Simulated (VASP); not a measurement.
# A VASP study of SrB6 (PBEsol + D3(BJ)): structure first, properties next, part 2 of 7

How well does PBEsol + D3(BJ) reproduce what experiment finds for SrB6? The cell is relaxed first, and properties follow on it. The start is a computed cell from the Materials Project.

VASP 6.6.1, plane waves and PAW; the level of theory is named at each step.

So far. Step 3 (Relaxing cell and atoms (PBEsol + D3(BJ))): It ends with a largest force of 0.001 eV/Å and a pressure of 0.01 GPa. The relaxed cell has a = 4.149 Å (conventional setting).

## Step 4: Second relaxation

Level of this step: PBEsol with D3(BJ); plane waves and PAW (Sr_sv, B) (VASP).

The basis stayed that of the start cell while the cell moved. A rerun from the cell reached resets it; the error of the finite cutoff stays. The mesh changes with the cell too.

INCAR reads:

```
SYSTEM = SrB6
PREC = Accurate
ENCUT = 420
EDIFF = 1E-06
NELM = 100
ISMEAR = 0
SIGMA = 0.05
LREAL = .FALSE.
ALGO = Normal
GGA = PS
IVDW = 12
NBANDS = 21
LORBIT = 11
LWAVE = .FALSE.
LCHARG = .FALSE.
KPAR = 4
IBRION = 2
NSW = 60
ISIF = 3
EDIFFG = -0.01
```

POSCAR reads:

```
SrB6
1.0
    4.1486360484      0.0000000000      0.0000000000
    0.0000000000      4.1486360484      0.0000000000
    0.0000000000      0.0000000000      4.1486360484
Sr B
1 6
Direct
    0.0000000000      0.0000000000      0.0000000000
    0.2023293437      0.5000000000      0.5000000000
    0.5000000000      0.5000000000      0.7976706563
    0.5000000000      0.5000000000      0.2023293437
    0.5000000000      0.2023293437      0.5000000000
    0.5000000000      0.7976706563      0.5000000000
    0.7976706563      0.5000000000      0.5000000000
```

KPOINTS reads:

```
Automatic mesh
0
Gamma
7 7 7
0 0 0
```

PAW data sets: Sr_sv and B (PBE family, release 64).

Launch:

```bash
> mpirun -np 4 vasp_std
```

The program printed:

```text
[... set-up lines as in an earlier step ...]
 entering main loop
       N       E                     dE             d eps       ncg     rms          rms(c)
DAV:   1     0.762798999613E+02    0.76280E+02   -0.12082E+04   840   0.106E+03
DAV:   2    -0.475405184524E+02   -0.12382E+03   -0.11813E+03  1131   0.219E+02
DAV:   3    -0.517767428921E+02   -0.42362E+01   -0.42209E+01  1275   0.372E+01
DAV:   4    -0.518353159515E+02   -0.58573E-01   -0.58474E-01  1169   0.377E+00
DAV:   5    -0.518366359211E+02   -0.13200E-02   -0.13199E-02  1203   0.434E-01    0.144E+01
DAV:   6    -0.478706034226E+02    0.39660E+01   -0.53242E+00  1009   0.124E+01    0.108E+01
DAV:   7    -0.471623340188E+02    0.70827E+00   -0.42924E+00  1181   0.105E+01    0.736E+00
DAV:   8    -0.471714502486E+02   -0.91162E-02   -0.68837E-01  1070   0.444E+00    0.184E+00
DAV:   9    -0.471612322535E+02    0.10218E-01   -0.12904E-01  1112   0.183E+00    0.102E+00
DAV:  10    -0.471579857471E+02    0.32465E-02   -0.15344E-02  1100   0.675E-01    0.263E-01
DAV:  11    -0.471580182842E+02   -0.32537E-04   -0.13003E-03  1182   0.192E-01    0.675E-02
DAV:  12    -0.471580029096E+02    0.15375E-04   -0.11455E-04  1115   0.593E-02    0.250E-02
DAV:  13    -0.471580038536E+02   -0.94400E-06   -0.37252E-06  1113   0.114E-02
   1 F= -.48527315E+02 E0= -.48527248E+02  d E =-.485273E+02
 curvature:   0.00 expect dE= 0.000E+00 dE for cont linesearch  0.000E+00
 trial: gam= 0.00000 g(F)=  0.177E-03 g(S)=  0.276E-06 ort = 0.000E+00 (trialstep = 0.100E+01)
 search vector abs. value=  0.177E-03
 bond charge predicted
       N       E                     dE             d eps       ncg     rms          rms(c)
DAV:   1    -0.471578647765E+02    0.13813E-03   -0.13052E-02   930   0.597E-01    0.655E-02
DAV:   2    -0.471578022335E+02    0.62543E-04   -0.38351E-04  1034   0.109E-01    0.239E-02
DAV:   3    -0.471577869468E+02    0.15287E-04   -0.71532E-05  1070   0.408E-02    0.752E-03
DAV:   4    -0.471577872475E+02   -0.30074E-06   -0.58932E-06   983   0.127E-02
   2 F= -.48527227E+02 E0= -.48527164E+02  d E =0.885452E-04
 trial-energy change:    0.000089  1 .order    0.000092   -0.000177    0.000361
 step:   0.3289(harm=  0.3289)  dis= 0.00039  next Energy=   -48.527344 (dE=-0.291E-04)
 bond charge predicted
       N       E                     dE             d eps       ncg     rms          rms(c)
DAV:   1    -0.471580270778E+02   -0.24013E-03   -0.58207E-03   945   0.400E-01    0.402E-02
DAV:   3    -0.471579932162E+02    0.68202E-05   -0.31376E-05  1065   0.272E-02    0.478E-03
DAV:   4    -0.471579932417E+02   -0.25518E-07   -0.25961E-06   776   0.850E-03
   3 F= -.48527347E+02 E0= -.48527282E+02  d E =-.314777E-04
 curvature:  -0.16 expect dE=-0.813E-06 dE for cont linesearch -0.323E-07
 trial: gam=-0.00537 g(F)=  0.127E-06 g(S)=  0.482E-05 ort = 0.589E-05 (trialstep = 0.866E+00)
 search vector abs. value=  0.489E-05
 reached required accuracy - stopping structural energy minimisation
```

It took 5.4 s on 4 MPI ranks of Intel Xeon 6975P-C (Granite Rapids), shared host; peak memory 0.68 GiB.

OUTCAR, selected parts (step 4):

```text
  LATTYP: Found a simple cubic cell.
 ALAT       =     4.1486360484

The static configuration has the point symmetry O_h .

 Found     20 irreducible k-points:

   ENCUT  =  420.0 eV  30.87 Ry    5.56 a.u.   6.93  6.93  6.93*2*pi/ulx,y,z

   NELECT =      28.0000    total number of electrons

 Edisp (eV)   -1.36944

 E-fermi :   4.4975

 k-point     1 :       0.0000    0.0000    0.0000
  band No.  band energies     occupation
    ...
     10      -0.7432      2.00000
     11      -0.7432      2.00000
     12       4.1997      2.00000
     13       4.1997      2.00000
     14       4.1997      2.00000
     15       7.2944      0.00000
     16       7.2944      0.00000
     17       7.2944      0.00000
     18       8.5894      0.00000
     19       8.5894      0.00000
    ...

 k-point     2 :       0.1429    0.0000    0.0000
  band No.  band energies     occupation
    ...
     10      -0.6696      2.00000
     11       0.1915      2.00000
     12       3.6922      2.00000
     13       3.6922      2.00000
     14       4.2653      2.00000
     15       6.2477      0.00000
     16       7.8768      0.00000
     17       7.8768      0.00000
     18       8.8042      0.00000
     19       9.8303      0.00000
    ...

 Edisp (eV)   -1.36935

  Total      -0.01526    -0.01526    -0.01526    -0.00000    -0.00000     0.00000
  in kB      -0.34247    -0.34247    -0.34247    -0.00000    -0.00000     0.00000
  external pressure =       -0.34 kB  Pullay stress =        0.00 kB

  energy-cutoff  :      420.00
  volume of cell :       71.40
      direct lattice vectors                 reciprocal lattice vectors
     4.148601697 -0.000000000 -0.000000000     0.241045073  0.000000000  0.000000000
    -0.000000000  4.148601697 -0.000000000     0.000000000  0.241045073  0.000000000
     0.000000000 -0.000000000  4.148601697     0.000000000  0.000000000  0.241045073

 POSITION                                       TOTAL-FORCE (eV/Angst)
 -----------------------------------------------------------------------------------
      0.00000     -0.00000     -0.00000        -0.000000      0.000000     -0.000000
      0.83899      2.07430      2.07430        -0.000663      0.000000     -0.000000
      2.07430      2.07430      3.30961         0.000000     -0.000000      0.000663
      2.07430      2.07430      0.83899        -0.000000      0.000000     -0.000663
      2.07430      0.83899      2.07430         0.000000     -0.000663     -0.000000
      2.07430      3.30961      2.07430        -0.000000      0.000663     -0.000000
      3.30961      2.07430      2.07430         0.000663     -0.000000     -0.000000
 -----------------------------------------------------------------------------------
    total drift:                                0.000000      0.000000      0.000000

  FREE ENERGIE OF THE ION-ELECTRON SYSTEM (eV)
  ---------------------------------------------------
  free  energy   TOTEN  =       -48.5273467510 eV

  energy  without entropy=      -48.5272169917  energy(sigma->0) =      -48.52728187

 total charge
# of ion       s       p       d       tot
------------------------------------------
    1        1.997   5.753   0.235   7.985
    2        0.699   1.368   0.000   2.067
    3        0.699   1.368   0.000   2.067
    4        0.699   1.368   0.000   2.067
    5        0.699   1.368   0.000   2.067
    6        0.699   1.368   0.000   2.067
    7        0.699   1.368   0.000   2.067
--------------------------------------------------
tot          6.189  13.964   0.235  20.388

[... 4 parts as in an earlier step ...]

[... 7 further parts left out ...]
```

This mesh shows a gap, but another run on the same cell finds none, so it misses the points where the bands meet.

Little changed from the start: no atom moved by 0.005 Å and no cell edge by 0.1 %.

This step gave:

- Fermi energy: 4.497 eV
- pressure: -0.03425 GPa
- SCF cycles over all ionic steps: 21

It ends with a largest force of 0.001 eV/Å and a pressure of -0.03 GPa. The volume moved by under 0.01 %, so the volume is settled.

## Step 5: Single point with fields (PBEsol + D3(BJ))

The relaxed cell gets a fresh self-consistent run, on a basis set for its own volume, to fix the density and to check the remaining stress.

INCAR, as its differences from that of step 4:

```diff
@@ -14,7 +14,5 @@
 LWAVE = .FALSE.
-LCHARG = .FALSE.
-KPAR = 4
-IBRION = 2
-NSW = 60
-ISIF = 3
-EDIFFG = -0.01
+LCHARG = .TRUE.
+ISIF = 2
+LELF = .TRUE.
+LVHAR = .TRUE.
```

POSCAR reads:

```
SrB6
1.0
    4.1486016972      0.0000000000      0.0000000000
    0.0000000000      4.1486016972      0.0000000000
    0.0000000000      0.0000000000      4.1486016972
Sr B
1 6
Direct
    0.0000000000      0.0000000000      0.0000000000
    0.2022348665      0.5000000000      0.5000000000
    0.5000000000      0.5000000000      0.7977651335
    0.5000000000      0.5000000000      0.2022348665
    0.5000000000      0.2022348665      0.5000000000
    0.5000000000      0.7977651335      0.5000000000
    0.7977651335      0.5000000000      0.5000000000
```

KPOINTS is that of step 4.

Launch:

```bash
> mpirun -np 4 vasp_std
```

The program printed:

```text
[banner, memory and clock lines left out]
running    4 mpi-ranks, on    1 nodes
 distrk:  each k-point on    4 cores,    1 groups
 distr:  one band on    1 cores,    4 groups

 POSCAR found type information on POSCAR SrB
 POSCAR found :  2 types and       7 ions
 [... a notice as in an earlier step ...]

 LDA part: xc-table for (Slater+PW92), standard interpolation
|                                                                             |
|           W    W    AA    RRRRR   N    N  II  N    N   GGGG   !!!           |
|           W    W   A  A   R    R  NN   N  II  NN   N  G    G  !!!           |
|           W    W  A    A  R    R  N N  N  II  N N  N  G       !!!           |
|           W WW W  AAAAAA  RRRRR   N  N N  II  N  N N  G  GGG   !            |
|           WW  WW  A    A  R   R   N   NN  II  N   NN  G    G                |
|           W    W  A    A  R    R  N    N  II  N    N   GGGG   !!!           |
|                                                                             |
|     The number of bands has been changed from the values supplied in        |
|     The orbitals not found in the WAVECAR file will be initialized with     |
|     random numbers, which is usually adequate. For correlated               |
|     calculations, however, you should redo the groundstate calculation.     |
|     I found NBANDS = 21. Now, NBANDS = 24.                                  |
|                                                                             |

 POSCAR, INCAR and KPOINTS ok, starting setup
 FFT: planning ... GRIDC
 FFT: planning ... GRID_SOFT
 FFT: planning ... GRID
 WAVECAR not read
 entering main loop
       N       E                     dE             d eps       ncg     rms          rms(c)
DAV:   1     0.631811065268E+02    0.63181E+02   -0.11965E+04   960   0.926E+02
DAV:   2    -0.477853034392E+02   -0.11097E+03   -0.10627E+03  1296   0.197E+02
DAV:   3    -0.517847472162E+02   -0.39994E+01   -0.39807E+01  1536   0.317E+01
DAV:   4    -0.518285599080E+02   -0.43813E-01   -0.43780E-01  1320   0.287E+00
DAV:   5    -0.518291567453E+02   -0.59684E-03   -0.59683E-03  1360   0.283E-01    0.144E+01
DAV:   6    -0.478720787914E+02    0.39571E+01   -0.43297E+00  1200   0.108E+01    0.108E+01
DAV:   7    -0.471653550835E+02    0.70672E+00   -0.34441E+00  1240   0.926E+00    0.735E+00
DAV:   8    -0.471759116217E+02   -0.10557E-01   -0.65868E-01  1144   0.403E+00    0.181E+00
DAV:   9    -0.471649361867E+02    0.10975E-01   -0.15514E-01  1128   0.191E+00    0.143E+00
DAV:  10    -0.471579723899E+02    0.69638E-02   -0.22110E-02  1112   0.775E-01    0.256E-01
DAV:  11    -0.471580179865E+02   -0.45597E-04   -0.18620E-03  1312   0.214E-01    0.876E-02
DAV:  12    -0.471579965424E+02    0.21444E-04   -0.13117E-04  1120   0.589E-02    0.480E-02
DAV:  13    -0.471579946713E+02    0.18711E-05   -0.86404E-06  1264   0.165E-02    0.734E-03
DAV:  14    -0.471579931515E+02    0.15198E-05   -0.93717E-06  1160   0.153E-02    0.820E-03
DAV:  15    -0.471579931225E+02    0.28962E-07   -0.10544E-06   680   0.540E-03
   1 F= -.48527347E+02 E0= -.48527282E+02  d E =-.129702E-03
```

Run time: 4 s. Hardware: 4 MPI ranks; peak memory 0.5 GiB.

Parts of OUTCAR (step 5):

```text
   k-points           NKPTS =     20   k-points in BZ     NKDIM =     20   number of bands    NBANDS=     24

   NELECT =      28.0000    total number of electrons

 E-fermi :   4.4976

 k-point     1 :       0.0000    0.0000    0.0000
  band No.  band energies     occupation
    ...
     10      -0.7434      2.00000
     11      -0.7434      2.00000
     12       4.1997      2.00000
     13       4.1997      2.00000
     14       4.1997      2.00000
     15       7.2943      0.00000
     16       7.2943      0.00000
     17       7.2943      0.00000
     18       8.5893      0.00000
     19       8.5893      0.00000
    ...

 Edisp (eV)   -1.36935

  Total      -0.01501    -0.01501    -0.01501     0.00000    -0.00000    -0.00000
  in kB      -0.33691    -0.33691    -0.33691     0.00000    -0.00000    -0.00000
  external pressure =       -0.34 kB  Pullay stress =        0.00 kB

 POSITION                                       TOTAL-FORCE (eV/Angst)
 -----------------------------------------------------------------------------------
      0.00000      0.00000      0.00000         0.000000      0.000000     -0.000000
      0.83899      2.07430      2.07430        -0.001197      0.000000     -0.000000
      2.07430      2.07430      3.30961        -0.000000     -0.000000      0.001197
      2.07430      2.07430      0.83899         0.000000      0.000000     -0.001197
      2.07430      0.83899      2.07430        -0.000000     -0.001197      0.000000
      2.07430      3.30961      2.07430         0.000000      0.001197     -0.000000
      3.30961      2.07430      2.07430         0.001197     -0.000000      0.000000
 -----------------------------------------------------------------------------------
    total drift:                               -0.000000     -0.000000      0.000000

  FREE ENERGIE OF THE ION-ELECTRON SYSTEM (eV)
  ---------------------------------------------------
  free  energy   TOTEN  =       -48.5273466318 eV

  energy  without entropy=      -48.5272169297  energy(sigma->0) =      -48.52728178

[... 6 parts as in an earlier step ...]

[... 10 further parts left out ...]
```

Numbers from this step:

```yaml
scf_cycles: 15
bands: 24
fermi_energy: 4.498 eV
pressure: -0.03369 GPa
```

Valence electrons inside each PAW sphere by angular momentum. Sphere charges, by row:

| atom | s (e) | p (e) | d (e) | tot (e) |
| --- | --- | --- | --- | --- |
| Sr1 | 1.997 | 5.753 | 0.235 | 7.985 |
| B2 | 0.699 | 1.368 | 0 | 2.067 |
| B3 | 0.699 | 1.368 | 0 | 2.067 |
| B4 | 0.699 | 1.368 | 0 | 2.067 |
| B5 | 0.699 | 1.368 | 0 | 2.067 |
| B6 | 0.699 | 1.368 | 0 | 2.067 |
| B7 | 0.699 | 1.368 | 0 | 2.067 |

Valence density in the ac plane at fractional y = 0.500, with atoms of B within 0.2 Å of it. It is the smooth field of the valence electrons, not physical close to the nuclei.

Ten even steps from '0' (0.04 e/Å³) to '9' (0.97 e/Å³), each cell a mean:
```
00012589742000
00013577752100
01124654663210
12235776775322
44567887887654
77668766787677
99548755676479
88658755687578
55568877787655
23346888875432
11124654663211
00113565652100
00013589742100
00012589741000
```
Columns run along a (4.1 Å), rows up along c (4.1 Å). Atoms in or near the plane, at fractional coordinates: B at (0.20, 0.50), B at (0.50, 0.80), B at (0.50, 0.20), B at (0.80, 0.50).

ELF in the ac plane at fractional y = 0.500, with atoms of B within 0.2 Å of it. It is the smooth field of the valence electrons, not physical close to the nuclei.

Ten even steps from '0' (0.02) to '9' (0.95), each cell a mean:
```
00136889875300
01245543455310
23456400256533
55568621477655
87558754687557
98225643564248
98102422341039
98104532452048
87457754676458
76578742588656
33467500256543
11345411255421
00136788875310
00137899985200
```
Columns run along a (4.1 Å), rows up along c (4.1 Å). Atoms in or near the plane, at fractional coordinates: B at (0.20, 0.50), B at (0.50, 0.80), B at (0.50, 0.20), B at (0.80, 0.50).

Electrostatic potential energy in the ac plane at fractional y = 0.500, with atoms of B within 0.2 Å of it. With pseudopotentials it is smooth inside the atoms' cores, unlike the true potential.

Values in eV, 14 rows by 14 columns, each cell a mean:
```
  2   2   3   2   0  -6 -19 -22 -14  -4   1   2   3   2
  3   3   3   2  -3 -18 -24 -17 -26 -13   0   2   3   3
  3   2   2   1  -6 -25 -11   4 -23 -19  -1   1   2   2
  2   1  -1  -2  -5 -21 -24 -15 -27 -15  -3  -1   0   1
 -1  -6 -17 -19 -12  -9 -19 -22 -15  -9 -15 -19 -13  -4
 -6 -19 -25 -23 -25 -11  -6  -6  -6 -15 -27 -23 -26 -14
-10 -26  -6   4 -26 -16  -4  -4  -6 -22 -15   4 -17 -22
 -8 -24 -18 -12 -27 -14  -5  -4  -6 -19 -24 -11 -24 -19
 -2  -9 -23 -25 -16  -9 -14 -16 -11  -9 -21 -25 -18  -6
  1  -1  -4  -6  -6 -16 -27 -26 -25 -12  -5  -6  -3   0
  3   2   1   0  -6 -25 -12   4 -23 -19  -2   1   2   2
  3   3   2   1  -4 -23 -18  -6 -25 -17  -1   2   3   3
  2   2   3   2  -1  -9 -24 -26 -19  -6   1   2   3   2
  2   2   3   3   1  -2  -8 -10  -6  -1   2   3   3   2
```
Columns run along a (4.1 Å; values clipped at the 3rd and 97th percentile), rows up along c (4.1 Å). Atoms in or near the plane, at fractional coordinates: B at (0.20, 0.50), B at (0.50, 0.80), B at (0.50, 0.20), B at (0.80, 0.50).

In this run the pressure is -0.03 GPa, small enough to go on.

[end of part 2 of 7]

[Lines on the potential files, build, host, timing and source positions are cut from VASP's logs without a mark.]

[Logs are printed without paths, hosts, clocks, repeated set-up lines and the standing remarks that a program may print on its own settings, such as how far it seeks lower states.]

[Hosts, paths, dates, database ids (printed as entryN), source tags and the programs' standing remarks are cut or masked in the printed files.]

[A measured line is paired with the nearest computed mode of its activity, which favours agreement.]

[In band tables of VASP the shares of atoms and orbitals are scaled to a sum of 1 inside the atoms' spheres.]
